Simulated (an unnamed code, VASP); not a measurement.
# In32O49 (start site: O_i (4-fold void)) in two plane-wave programs

Wanted: the spread between two codes on one cell, functional and k mesh. The cell is taken from a series of runs on this material, whose earlier steps may have relaxed, scaled, displaced or heated it; both programs get it as it stands.

Program: the unnamed code. Level of theory: plane waves, with VASP 6.6.1 beside it; r2SCAN. Results are calculated unless marked as measured.

### Step 1. Set-up

The cell holds 81 atoms: 32 In and 49 O. Its edges and angles: a = 11.607 Å, b = 11.607 Å, c = 11.607 Å, α = 56.7°, β = 56.7°, γ = 56.7°. It derives from In2O3 (In2O3 (R-3c)). Nearest the centre at fractional (0.233, 0.310, 0.176): O81 at 0.82 Å, In3 at 1.83 Å, O34 at 2.16 Å, O33 at 2.16 Å, In1 at 2.47 Å, In12 at 2.53 Å, In6 at 2.62 Å, O35 at 2.81 Å.

Coordinates:

```xyz
81
Lattice="5.5087 3.1804 9.7090 -5.5087 3.1804 9.7090 0.0000 -6.3609 9.7090" Properties=species:S:1:pos:R:3 pbc="T T T"
In   -0.0020    0.0454    9.3488
In   -0.0016   -0.0227   12.4731
In   -0.0438    0.0496    5.2868
In   -0.0064    0.0051    2.1127
In   -0.0015   -3.1758   14.1831
In   -0.0016   -3.2439   17.3072
In   -0.0116   -3.1843   10.0331
In   -0.0024   -3.1890    6.9295
In   -2.7882    1.5981   14.2050
In   -2.7557    1.5805   17.3298
In   -2.7714    1.6098   10.0890
In   -2.7709    1.5524    6.8588
In   -2.7381   -1.6068   19.0921
In   -2.7799   -1.5746   22.2462
In   -2.7546   -1.5933   14.8922
In   -2.7546   -1.6052   11.7642
In    2.7289    1.5564   14.1190
In    2.7705    1.5885   17.2731
In    2.7923    1.5830   10.0321
In    2.7925    1.5793    6.9156
In    2.7530   -1.5987   19.0359
In    2.7206   -1.6161   22.1608
In    2.7510   -1.6102   14.9040
In    2.7510   -1.5885   11.7522
In    0.0333    3.1691   19.0466
In   -0.0034    3.1713   22.1743
In   -0.0063    3.1571   14.8352
In   -0.0436    3.1129   11.6614
In   -0.0033   -0.0091   23.9003
In    0.0334   -0.0069   27.0280
In   -0.0023   -0.0096   19.7270
In   -0.0117   -0.0145   16.6233
O    -2.0741   -0.2455    5.8797
O     0.9712    1.8319    5.8901
O     1.0970   -1.5757    6.0737
O     1.9758    0.1713    8.4983
O    -0.8239    2.1868    9.3476
O    -0.8258   -1.8003    8.4957
O    -1.9557   -3.3761   10.9056
O     0.8079   -1.4285   10.8950
O     1.0865   -4.7614   10.9206
O     1.9288   -2.9720   13.3023
O    -1.1313   -1.5992   13.3282
O    -0.8602   -4.9448   13.3593
O    -4.7028    1.4180   10.9108
O    -2.0736    3.4076   11.0675
O    -1.6383   -0.0178   10.9003
O    -0.8602    1.7461   13.2974
O    -3.9210    3.1850   13.3786
O    -3.5763   -0.1825   13.3304
O    -4.6832   -1.7715   15.7606
O    -1.9558    0.1775   15.7511
O    -1.6382   -3.1806   15.7562
O    -0.8255   -1.3985   18.1607
O    -3.8622   -0.0246   18.1879
O    -3.5208   -3.3815   18.1742
O     0.9705    1.3307   11.0569
O     3.5823    3.3554   10.9000
O     3.9008   -0.0189   10.8984
O     4.6929    1.7473   13.3242
O     1.5876    3.1577   13.2780
O     1.9288   -0.2265   13.3537
O     0.8079   -1.7699   15.7612
O     3.5786    0.1489   15.7543
O     3.9009   -3.1797   15.7581
O     4.7006   -1.4416   18.1845
O     1.6465    0.0064   18.1776
O     1.9758   -3.3699   18.1584
O    -1.9263    2.9873   15.7568
O     0.8062    4.9246   15.7458
O     1.0864    1.5624   15.7359
O     1.9879    3.3632   18.1913
O    -1.0772    4.7616   18.1828
O    -0.8081    1.4233   18.1811
O    -1.9301   -0.1672   20.6110
O     0.8255    1.7534   20.6049
O     1.0971   -1.6227   20.5830
O     1.9324    0.1644   23.0351
O    -1.1189    1.5810   23.0372
O    -0.8160   -1.7656   23.0415
O    -0.8226    0.9752    7.5984
```

### Step 2. VASP: single point, r2SCAN

With cell and atoms fixed, the geometry can't cause a difference; cores, projectors, grids and the points listed under the comparison can.

Lines of VASP's logs that name or quote its potential files are left out.

Input file INCAR:

```
SYSTEM = In32O49
PREC = Accurate
ENCUT = 580
EDIFF = 1E-06
NELM = 120
ISMEAR = -1
SIGMA = 0.01
LREAL = Auto
ALGO = Normal
METAGGA = R2SCAN
LASPH = .TRUE.
NBANDS = 411
LORBIT = 11
LWAVE = .FALSE.
LCHARG = .FALSE.
ISIF = 2
ISYM = 0
GGA_COMPAT = .FALSE.
EFERMI = MIDGAP
LMIXTAU = .TRUE.
```

Input file POSCAR:

```
In32O49
1.0
    5.5086954831      3.1804468533      9.7089934868
   -5.5086954831      3.1804468533      9.7089934868
    0.0000000000     -6.3608936068      9.7089935195
In O
32 49
Direct
    0.3231640246      0.3235288787      0.3162118492
    0.4268935471      0.4271850980      0.4306142877
    0.1801368732      0.1880826010      0.1763053980
    0.0722170057      0.0733793887      0.0720040012
    0.3203812083      0.3206553291      0.8197843506
    0.4240593626      0.4243517570      0.9341852193
    0.1765437481      0.1786442457      0.6781987503
    0.0705686997      0.0710081622      0.5721407273
    0.3183610955      0.8245085135      0.3202024265
    0.4276740519      0.9279264015      0.4293216751
    0.1791914382      0.6822890798      0.1776562172
    0.0653298645      0.5683263405      0.0727798133
    0.3227534000      0.8197991008      0.8238802732
    0.4289314028      0.9335727050      0.9287984983
    0.1777639673      0.6778152384      0.6782807299
    0.0697583152      0.5697994047      0.5721269865
    0.8139883797      0.3186141609      0.3216186709
    0.9277315814      0.4248063591      0.4265456156
    0.6808231212      0.1739355056      0.1785159272
    0.5736544920      0.0667256807      0.0719061409
    0.8196530360      0.3198927727      0.8211040054
    0.9230798313      0.4292063258      0.9302169756
    0.6770086071      0.1776126787      0.6804471092
    0.5699351052      0.0705415575      0.5699656834
    0.8230104231      0.8169687729      0.3217686637
    0.9271769212      0.9277900687      0.4289251088
    0.6742005993      0.6753486758      0.1784389565
    0.5595320018      0.5674554618      0.0741097833
    0.8197768852      0.8203841231      0.8215081905
    0.9306041810      0.9245442814      0.9286572167
    0.6765589702      0.6769832939      0.6782848793
    0.5688994133      0.5710237866      0.5722341241
    0.0007431329      0.3772567998      0.2275914061
    0.3863714071      0.2100692657      0.0102275798
    0.2255192563      0.0263812481      0.3736744675
    0.4800811748      0.1214061261      0.2738139650
    0.3607410817      0.5103014744      0.0917381111
    0.1223851310      0.2722863252      0.4803662183
    0.0199870968      0.3749987855      0.7282576422
    0.3725185170      0.2258640468      0.5237743182
    0.2240394153      0.0267995718      0.8739551934
    0.4760258680      0.1258929668      0.7681834464
    0.2710968250      0.4764717661      0.6252026217
    0.1214579788      0.2776101583      0.9769027293
    0.0220508089      0.8757517110      0.2259753794
    0.3703288109      0.7467591568      0.0228374563
    0.2245946771      0.5220015931      0.3761004112
    0.4699563913      0.6261165987      0.2735272496
    0.2703371372      0.9821168730      0.1255036027
    0.1234996019      0.7727056151      0.4767897617
    0.0231968899      0.8733355888      0.7267693699
    0.3725543618      0.7275988294      0.5221710534
    0.2255756761      0.5229681012      0.8743006898
    0.4752835825      0.6251454664      0.7700730132
    0.2725848717      0.9737019646      0.6270183061
    0.1271930166      0.7663324533      0.9783633714
    0.5374316952      0.3612573737      0.2401369328
    0.8752055473      0.2249048770      0.0225563885
    0.7272397805      0.0191242305      0.3761454972
    0.9749699369      0.1230670528      0.2743166879
    0.7654392911      0.4772412452      0.1249140300
    0.6216637439      0.2715299952      0.4822044421
    0.5216991276      0.3750357597      0.7266216830
    0.8734962604      0.2238751687      0.5252822584
    0.7284511066      0.0203225900      0.8742654387
    0.9754269352      0.1221243662      0.7754051095
    0.7738599406      0.4749736013      0.6234116343
    0.6261636125      0.2674938058      0.9766090464
    0.5226744604      0.8723566007      0.2278801439
    0.8718333000      0.7254853436      0.0244525276
    0.7207336673      0.5235225517      0.3764958324
    0.9812324570      0.6203593705      0.2720634102
    0.7760151726      0.9715537945      0.1252104492
    0.6254389591      0.7721415615      0.4750270634
    0.5236789595      0.8740496533      0.7251522023
    0.8742310837      0.7243694847      0.5236512234
    0.7212041240      0.5220521125      0.8767396577
    0.9748620870      0.6240740563      0.7736212963
    0.7722170961      0.9753318891      0.6252187029
    0.6244786121      0.7726160185      0.9761167743
    0.2373110605      0.3866378896      0.1586691350
```

Input file KPOINTS:

```
Points of the shifted mesh
8
Reciprocal
 0.2500000000  0.2500000000  0.2500000000 1
 0.2500000000  0.2500000000  0.7500000000 1
 0.2500000000  0.7500000000  0.2500000000 1
 0.2500000000  0.7500000000  0.7500000000 1
 0.7500000000  0.2500000000  0.2500000000 1
 0.7500000000  0.2500000000  0.7500000000 1
 0.7500000000  0.7500000000  0.2500000000 1
 0.7500000000  0.7500000000  0.7500000000 1
```

PAW data sets: In_d and O (PBE family, release 64).

The run is started by

```sh
export OMP_NUM_THREADS=3
mpirun -np 1 vasp_std
```

Numbers of over 12 decimals in the logs are rounded to 6 here.

The program printed:

```text
[banner, memory and clock lines left out]
running    1 mpi-ranks, on    1 nodes
[...]
Offloading initialized ...    1 GPUs detected
[...]
|                                                                             |
|               ----> ADVICE to this user running VASP <----                  |
|                                                                             |
|     You enforced a specific xc type in the INCAR file but a different       |
|     [... a line on the potential file left out ...]
|     I HOPE YOU KNOW WHAT YOU ARE DOING!                                     |
|                                                                             |

 LDA part: xc-table for (None), standard interpolation
 POSCAR, INCAR and KPOINTS ok, starting setup
[...]
entering main loop
       N       E                     dE             d eps       ncg     rms          rms(c)
DAV:   1     0.139969404079E+05    0.13997E+05   -0.31026E+05  6576   0.274E+03
DAV:   2     0.297318873446E+04   -0.11024E+05   -0.10682E+05  6576   0.849E+02
DAV:   3    -0.699346219288E+03   -0.36725E+04   -0.34767E+04  6576   0.388E+02
DAV:   4    -0.137842846219E+04   -0.67908E+03   -0.66147E+03  8936   0.161E+02
[...]
DAV:  18    -0.115825167125E+04   -0.11764E-04   -0.72024E-05  9256   0.384E-02    0.324E-02
DAV:  19    -0.115825166632E+04    0.49328E-05   -0.16026E-05  8104   0.197E-02    0.844E-03
DAV:  20    -0.115825166689E+04   -0.57210E-06   -0.66400E-06  6728   0.859E-03
   1 F= -.11582517E+04 E0= -.11582517E+04  d E =-.323571E-08
```

From OUTCAR (step 2):

```text
  FREE ENERGIE OF THE ION-ELECTRON SYSTEM (eV)
  ---------------------------------------------------
  free  energy   TOTEN  =     -1158.2516668922 eV

  energy  without entropy=    -1158.2516668890  energy(sigma->0) =    -1158.25166689
```

The run ends at a pressure of 1.33 GPa, with forces up to 1.3 eV/Å.

### Step 3. The unnamed code: single point, r2SCAN

The unnamed code runs on its PAW soft_1 files.

The same cell, functional, mesh and smearing now go to the unnamed code.

Input file input.yaml:

```yaml
crystal:
  checkpoint: "../qm2_M2.relax.run"
  host: checkpoint
basis:
  ecutwfc: 500
  xc_grid: 2
hamiltonian:
  xc: r2scan
  pseudopotentials: { kind: paw, paw: { folder: soft_1 } }
kpoints:
  mp_grid: { grid: [2, 2, 2], shift: [0.5, 0.5, 0.5] }
scf:
  occupations: { method: fermi_dirac, width: 0.01 }
  max_iter: 100
output:
  forces: true
  eigenvalues: true
  charged_corrections: { defect_position: [0.232823, 0.310221, 0.176441] }
checkpoint:
  read: "../qm2_M2.relax.run"
  write: "../qm2_M2.point_neutral.run"
  compress: false
  write_wavefunctions: false
  write_every: 100000
```

The run is started by

```sh
dft run input.yaml --threads 10 --pin off --max-ram 37683MiB --backend cuda --events-out ev --progress --plain --runs-dir out
```

The program printed:

```text
Warning: checkpoint.read: spin treatment differs: saved collinear, current unpolarized; the saved charge density seeds this run and the saved magnetisation is not carried: this deck is unpolarised; the saved density holds an absolute magnetisation of 2.2e0 μB; saved orbitals and DFT+U occupations are not carried; the saved kinetic-energy density and PAW projector densities are carried summed over spin
checkpoint.read: the saved state was converged at a total charge of -2 e, and this run's is 0 e: a saved density that it takes is scaled to its electron count
crystal.checkpoint: the structure is that of <dir>, a `relax` run, at its step 19: its result, under r2scan at a charge of -2 e; 81 atoms read, 0 with a starting moment; this deck's charge is 0 e; crystal.structure_sha256 for this input is
Engine: dft, x86_64-unknown-linux-gnu
Pseudopotentials: kind: paw
Pseudopotential: In, paw, valence charge 13, recommended cutoff 500 eV (meta_gga), soft_1/In.paw
Pseudopotential: O, paw, valence charge 6, recommended cutoff 500 eV (meta_gga), soft_1/O.paw
Functional definition: r2SCAN
  parameter k0 = 0.174
  parameter k1 = 0.065
  parameter a1 = 4.9479
  exchange = r2scan_x(k0 = k0, k1 = k1, a1 = a1)
  correlation = r2scan_c
device memory: the entry about to start is reckoned to put 17.1 GiB on a device that reports 78.6 GiB free
GPU FFT provider: cuFFT
GPU libraries: cuBLAS 13.8.2, cuFFT 12.4.0, cuSOLVER 12.3.4
Crystal: 81 atoms, lattice volume = 1020.616 Å³
Basis set: ecut = 500 eV, 25859 PW (Γ), exchange–correlation on 180×180×180 points (8 copies of the dense FFT grid, shifted against one another)
Bands: 436, of which v1, the nominal top of the filled ones, is band 355 counted from 1 (354 counted from 0)
Symmetry: 1 space group operations
Space group: P1 (ITA 1), of the structure as read, at distance tolerance 1.0e-4 Å
k-points: 4 of 8 (time reversal used)
Non-local potential: In, projectors of the file, l = 0: 2, l = 1: 2, l = 2: 2, l = 3: 1
Non-local potential: O, projectors of the file, l = 0: 2, l = 1: 2, l = 2: 1
PAW form: soft (Blöchl's): semilocal exchange-correlation on the pseudo side does not see the compensation charge
PAW frozen core: In, regenerated for the run's functional (the file was generated under x = pbe(κ = 0.804, μ = 0.219515), c = pbe(β = 0.066725))
PAW frozen core: O, regenerated for the run's functional (the file was generated under x = pbe(κ = 0.804, μ = 0.219515), c = pbe(β = 0.066725))
PAW one-centre angular grid: In, 590 points (default); XC on 160 Gauss nodes
PAW one-centre angular grid: O, 302 points (default); XC on 160 Gauss nodes
Initial density: read from a saved state, or passed on in memory by an earlier SCF of this step, an earlier step, the calling program or the single point that the run made first
Initial wavefunctions: pseudopotential atomic-orbital guess
GPU buffer pool allocated for 729000 grid points (all kernels)
GPU transforms: local potential and band sums: pruned to the plane-wave sphere, on 90×90×90
Functional: x = r2scan, c = r2scan; τ floored in thin density (d = 2e-4 eV/Å³)
iter 1 solved again at ethr=4.52e-4 eV; its pass at ethr=3.10e-3 eV (dr2=3.21e0 eV) is discarded
SCF iter   1: F=—  HF=-207456.565678 eV  |F-HF|=—  |Δ(HF+E_count)|=         —  Δρ=1.52e-2  dr2=3.21e0  dr2_τ=9.80e-2  ethr=4.52e-4  ⟨swp⟩=2.5  Hψ=8862  notcnv=0
preconditioner: auto → Resta (q_TF=auto, 2.568 Å⁻¹)  ε∞=4.2  [insulator: Δε(μ)=1.092 eV  Ē_g=17.313 eV  σ=0.010 eV  W_gap=1.00  n_scr=294 (ndim 8)  ℏωp=31.0 eV  f_vac=0.017  D(μ)=0.00/eV (n_scr^D=0)  ε∞_Penn≈4.2]
SCF iter   2: F=—  HF=-207456.028513 eV  |F-HF|=—  |Δ(HF+E_count)|=   5.37e-1  Δρ=1.06e-2  dr2=1.07e0  dr2_τ=1.66e-1  ethr=4.52e-4  ⟨swp⟩=4.5  Hψ=3828  notcnv=0
SCF iter   3: F=—  HF=-207455.946746 eV  |F-HF|=—  |Δ(HF+E_count)|=   8.18e-2  Δρ=5.19e-3  dr2=3.67e-1  dr2_τ=1.63e-2  ethr=1.51e-4  ⟨swp⟩=3.0  Hψ=3460  notcnv=0  defer=296
SCF iter   4: F=—  HF=-207455.899797 eV  |F-HF|=—  |Δ(HF+E_count)|=   4.69e-2  Δρ=1.80e-3  dr2=4.41e-2  dr2_τ=3.08e-3  ethr=5.17e-5  ⟨swp⟩=2.2  Hψ=2897  notcnv=0  defer=200
automatic band count: iteration 4 solves 412 bands in place of 436: the levels show a gap, and the empty bands left out lie too high to hold charge; the band table lists the bands solved (type scf.n_extra_bands for more)
SCF iter   5: F=—  HF=-207455.895074 eV  |F-HF|=—  |Δ(HF+E_count)|=   4.72e-3  Δρ=1.13e-3  dr2=1.48e-2  dr2_τ=9.01e-4  ethr=6.21e-6  ⟨swp⟩=2.5  Hψ=2900  notcnv=0  defer=200
SCF iter   6: F=—  HF=-207455.894628 eV  |F-HF|=—  |Δ(HF+E_count)|=   4.47e-4  Δρ=3.42e-4  dr2=1.23e-3  dr2_τ=8.23e-5  ethr=2.08e-6  ⟨swp⟩=2.0  Hψ=2896  notcnv=0  defer=200
SCF iter   7: F=—  HF=-207455.889641 eV  |F-HF|=—  |Δ(HF+E_count)|=   4.99e-3  Δρ=1.63e-4  dr2=4.27e-4  dr2_τ=2.60e-5  ethr=1.73e-7  ⟨swp⟩=2.0  Hψ=2872  notcnv=0  defer=200
[...]
k-point 2: bands = [... 351 lower, 8.5248, 8.5366, 8.5611, 8.5784, 8.9739, 11.8691, 12.4400, 12.9195, ... 53 higher]
  k-point 3: bands = [... 351 lower, 8.5248, 8.5365, 8.5612, 8.5785, 8.9740, 11.8691, 12.4400, 12.9195, ... 53 higher]
```

Run time: 4.1 s. Hardware: 1 × NVIDIA H100 80GB HBM3 with 10 threads of AMD EPYC 7R13 (Zen 3), shared host; peak memory 1.5 GiB.

### Step 4. Side by side

Known differences besides the potentials themselves: VASP keeps PBE cores, the unnamed code makes them for the functional; the cutoff is 500 eV in the unnamed code and 580 eV in VASP (PREC = Accurate, projectors in real space). Total energies have different zeros and are not compared.

Both answers:

```csv
quantity,unnamed code,VASP,difference
gap on the k mesh (eV),0.390,0.385,+0.005
```

Forces on 8 of the 81 atoms, those with the largest forces and the largest differences (eV/Å; atoms numbered as in POSCAR):

```csv
atom,"unnamed code x, y, z","VASP x, y, z"
In1,"0.524, -0.970, 0.598","0.533, -0.984, 0.609"
In6,"0.523, 0.970, -0.597","0.534, 0.989, -0.607"
In11,"-0.883, -0.455, 0.210","-0.892, -0.461, 0.222"
In12,"-0.886, 0.456, -0.210","-0.893, 0.468, -0.223"
In17,"-0.097, -0.346, -0.226","-0.099, -0.359, -0.251"
O37,"-0.313, -0.728, -1.094","-0.304, -0.703, -1.063"
O46,"0.400, -0.490, -0.621","0.401, -0.502, -0.627"
O81,"-0.317, 0.729, 1.096","-0.308, 0.704, 1.065"
```

The forces differ by 8.8 meV/Å r.m.s., which is 3.6 % of the r.m.s. force of 0.246 eV/Å (both taken over all components). A gap on the mesh is an upper bound, since the band edges may lie between its points.

### Step 5. Outcome

* r.m.s. force difference (single point, r2SCAN): 3.6 % of the r.m.s. force

What this shows: The r.m.s. force difference is 3.6 % of the r.m.s. force (single point, r2SCAN), beyond the 3 % picked in this series as the mark of a large difference. Such differences can come from data sets, numerical settings and the points named under the comparisons, not from the functional's error against experiment.

[Lines on the potential files, build, host, timing and source positions are cut from VASP's logs without a mark.]

[Logs are printed without paths, hosts, clocks, repeated set-up lines and the standing remarks that a program may print on its own settings, such as how far it seeks lower states.]

[Hosts, paths, dates, database ids (printed as entryN), source tags and the programs' standing remarks are cut or masked in the printed files.]

[VASP runs that did not converge can be left out without a line of their own.]
